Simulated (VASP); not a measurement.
# LaAsRuO: cell size against the level of theory, part 4 of 4

How much does the cell of LaAsRuO depend on the functional? The start is a computed cell from the Materials Project.

VASP 6.6.1, plane waves and PAW; the level of theory is named at each step.

Still holding for the runs below: This run has no spin polarisation, although Ru can carry a moment. The k-mesh is coarse for a metal.

So far. Step 7 (Relaxation with r2SCAN + rVV10): It ends at 19.12 Å³/atom, -4.3 % from the start, with 0.04 GPa left. The conventional cell has a = 4.147 and c = 8.892 Å. Against plain r2SCAN, the dispersion term moves a by -0.4 % and c by -0.9 %. Step 8 (Relaxation with r2SCAN + D4): It ends at 19.18 Å³/atom, -4.0 % from the start, with 0.01 GPa left. The conventional cell has a = 4.152 and c = 8.902 Å. Against plain r2SCAN, the dispersion term moves a by -0.3 % and c by -0.8 %.

## Step 9: Relaxation with AM05

This step: AM05, no spin polarisation; plane waves and PAW (La, As, Ru_pv, O) (VASP 6.6.1).

AM05 is built from the electron gas and the surface model, and does well on lattice constants.

Input file INCAR:

```
SYSTEM = LaAsRuO
PREC = Accurate
ENCUT = 560
EDIFF = 1E-06
NELM = 100
ISMEAR = -1
SIGMA = 0.05
LREAL = .FALSE.
ALGO = Normal
GGA = AM
NBANDS = 44
LASPH = .TRUE.
LORBIT = 11
LWAVE = .FALSE.
LCHARG = .FALSE.
KPAR = 8
IBRION = 2
NSW = 60
ISIF = 3
EDIFFG = -0.01
```

Input file POSCAR:

```
LaAsRuO
1.0
    4.1875720000      0.0000000000      0.0000000000
    0.0000000000      4.1875720000      0.0000000000
    0.0000000000      0.0000000000      9.1158540000
La As Ru O
2 2 2 2
Direct
    0.0000000000      0.5000000000      0.7898370000
    0.5000000000      0.0000000000      0.2101630000
    0.0000000000      0.5000000000      0.4451850000
    0.5000000000      0.0000000000      0.5548150000
    0.0000000000      0.0000000000      0.0000000000
    0.5000000000      0.5000000000      0.0000000000
    0.0000000000      0.0000000000      0.5000000000
    0.5000000000      0.5000000000      0.5000000000
```

Input file KPOINTS:

```
Automatic mesh
0
Gamma
6 6 3
0 0 0
```

PAW data sets: La, As, Ru_pv and O (PBE family, release 64).

Started as:

```sh
$ mpirun -np 8 vasp_std
```

The log of the run:

```text
[... set-up lines as in an earlier step ...]
 entering main loop
       N       E                     dE             d eps       ncg     rms          rms(c)
DAV:   1     0.960753175071E+03    0.96075E+03   -0.32908E+04  1928   0.244E+03
DAV:   2     0.148227371595E+03   -0.81253E+03   -0.78688E+03  2088   0.500E+02
DAV:   3    -0.139961748411E+02   -0.16222E+03   -0.15684E+03  2580   0.239E+02
DAV:   4    -0.499024938257E+02   -0.35906E+02   -0.34109E+02  3240   0.756E+01
[...]
DAV:  14    -0.507256429301E+02   -0.14479E-04   -0.57745E-05  3224   0.450E-02    0.152E-02
DAV:  15    -0.507256528649E+02   -0.99349E-05   -0.34984E-05  3064   0.298E-02    0.627E-03
DAV:  16    -0.507256534174E+02   -0.55245E-06   -0.51831E-06  2320   0.126E-02
   1 F= -.50725653E+02 E0= -.50701327E+02  d E =-.507257E+02
[... from here on, the cycles between the ionic steps are left out ...]
   2 F= -.50796799E+02 E0= -.50777354E+02  d E =-.711455E-01
   3 F= -.50837386E+02 E0= -.50816358E+02  d E =-.111732E+00
   4 F= -.50853361E+02 E0= -.50832567E+02  d E =-.159753E-01
   5 F= -.50864976E+02 E0= -.50842918E+02  d E =-.275906E-01
   6 F= -.50865202E+02 E0= -.50843406E+02  d E =-.278162E-01
   7 F= -.50868904E+02 E0= -.50847537E+02  d E =-.370248E-02
   8 F= -.50872051E+02 E0= -.50851101E+02  d E =-.684883E-02
   9 F= -.50872332E+02 E0= -.50851452E+02  d E =-.713043E-02
  10 F= -.50872845E+02 E0= -.50852407E+02  d E =-.513194E-03
  11 F= -.50873393E+02 E0= -.50852769E+02  d E =-.106089E-02
  12 F= -.50873393E+02 E0= -.50852763E+02  d E =-.106059E-02
  13 F= -.50873173E+02 E0= -.50852430E+02  d E =-.840960E-03
  14 F= -.50873390E+02 E0= -.50852753E+02  d E =-.105807E-02
  15 F= -.50873513E+02 E0= -.50852812E+02  d E =-.122677E-03
  16 F= -.50873572E+02 E0= -.50852782E+02  d E =-.181823E-03
  17 F= -.50873573E+02 E0= -.50852773E+02  d E =-.182516E-03
  18 F= -.50873569E+02 E0= -.50852750E+02  d E =-.178896E-03
  19 F= -.50873572E+02 E0= -.50852763E+02  d E =-.181534E-03
  20 F= -.50873573E+02 E0= -.50852770E+02  d E =-.182471E-03
  21 F= -.50873584E+02 E0= -.50852748E+02  d E =-.112306E-04
 trial-energy change:   -0.000011  1 .order   -0.000014   -0.000058    0.000030
 step:   0.9411(harm=  0.9411)  dis= 0.00065  next Energy=   -50.873592 (dE=-0.192E-04)
 reached required accuracy - stopping structural energy minimisation
```

The job ended after 8.9 min (8 MPI ranks of Intel Xeon Platinum 8259CL at 2.50GHz (Skylake/Cascade Lake), shared host; peak memory 3.4 GiB; 71 min of CPU time).

OUTCAR, selected parts (step 9):

```text
  Total       -0.0581665     -0.0581665     -0.0451651      0.0000000     -0.0000000      0.0000000
  in kB       -0.6214425     -0.6214425     -0.4825375      0.0000000     -0.0000000      0.0000000
  external PRESSURE =      -0.5751409 kB  Pullay stress =       0.0000000 kB

 POSITION                                       TOTAL-FORCE (eV/Angst)
 -----------------------------------------------------------------------------------
     -0.00000      2.05589      7.02338         0.000000      0.000000     -0.005041
      2.05589     -0.00000      1.84656        -0.000000     -0.000000      0.005041
     -0.00000      2.05589      3.86053         0.000000      0.000000     -0.000192
      2.05589     -0.00000      5.00941        -0.000000     -0.000000      0.000192
      0.00000      4.11179      0.00000         0.000000     -0.000000      0.000000
      2.05589      2.05589      0.00000         0.000000      0.000000      0.000000
     -0.00000     -0.00000      4.43497        -0.000000      0.000000      0.000000
      2.05589      2.05589      4.43497        -0.000000      0.000000      0.000000
 -----------------------------------------------------------------------------------
    total drift:                                0.000000     -0.000000     -0.000000

  FREE ENERGIE OF THE ION-ELECTRON SYSTEM (eV)
  ---------------------------------------------------
  free  energy   TOTEN  =       -50.8735840501 eV

  energy  without entropy=      -50.8319114065  energy(sigma->0) =      -50.85274773

[... 2 parts as in an earlier step ...]

[... 2 further parts left out ...]
[key lines of the parts left out:]
E-fermi :   7.9374
```

It ends at 18.75 Å³/atom, -6.2 % from the start, with -0.06 GPa left. The conventional cell has a = 4.112 and c = 8.870 Å.

## Step 10: The cells as a table

This step: relaxed cells at several levels; plane waves and PAW (VASP 6.6.1).

This step runs nothing: it gathers the runs above.

Lengths are those of the conventional cell; cost is the wall time of each run, as given at its step, times its ranks, without the set-up around it. Results by level, by row:

```csv
level,volume (Å³/atom),change from the start (%),a (Å),c (Å),cost (core minutes)
LDA,18.13,-9.3,4.085,8.69,54.8
PBEsol,18.67,-6.6,4.11,8.842,63.3
PBE,19.84,-0.7,4.182,9.077,35.1
r2SCAN,19.45,-2.7,4.164,8.974,72.8
PBE + D3(BJ),18.81,-5.9,4.138,8.785,50.3
r2SCAN + rVV10,19.12,-4.3,4.147,8.892,220
r2SCAN + D4,19.18,-4,4.152,8.902,116
AM05,18.75,-6.2,4.112,8.87,71.2
```

## Step 11: Outcome

| Quantity | Value |
| --- | --- |
| volume, LDA | 18.13 Å³/atom |
| volume, PBEsol | 18.67 Å³/atom |
| volume, PBE | 19.84 Å³/atom |
| volume, r2SCAN | 19.45 Å³/atom |
| volume, PBE + D3(BJ) | 18.81 Å³/atom |
| volume, r2SCAN + rVV10 | 19.12 Å³/atom |
| volume, r2SCAN + D4 | 19.18 Å³/atom |
| volume, AM05 | 18.75 Å³/atom |

For LaAsRuO the levels give volumes between 18.13 Å³/atom (LDA) and 19.84 Å³/atom (PBE), a spread of 9.5 %, while the cost of the finished runs spans a factor of 6.3. The costs hold the number of ionic steps as well as the price of the functional. Adding D3(BJ) to PBE changes the volume by -5.2 % (a by -1.0 % and c by -3.2 %). Adding rVV10 to r2SCAN changes the volume by -1.7 % (a by -0.4 % and c by -0.9 %). Adding D4 to r2SCAN changes the volume by -1.4 % (a by -0.3 % and c by -0.8 %). Within 0.02 Å all end in space group P4/nmm; the runs can't lower the symmetry of the start. The k-sampling is coarse for a metal, so the Fermi level, pressures and the shape of the cell carry errors. Magnetism was not tested. Each is a single relaxation on the plane waves of the start cell, so larger changes of volume carry a basis-set error that was not tested here. Zero-point and thermal expansion are not included.

[Lines on the potential files, build, host, timing and source positions are cut from VASP's logs without a mark.]

[Logs are printed without paths, hosts, clocks, repeated set-up lines and the standing remarks that a program may print on its own settings, such as how far it seeks lower states.]

[Hosts, paths, dates, database ids (printed as entryN), source tags and the programs' standing remarks are cut or masked in the printed files.]

[A measured line is paired with the nearest computed mode of its activity, which favours agreement.]

[In band tables of VASP the shares of atoms and orbitals are scaled to a sum of 1 inside the atoms' spheres.]
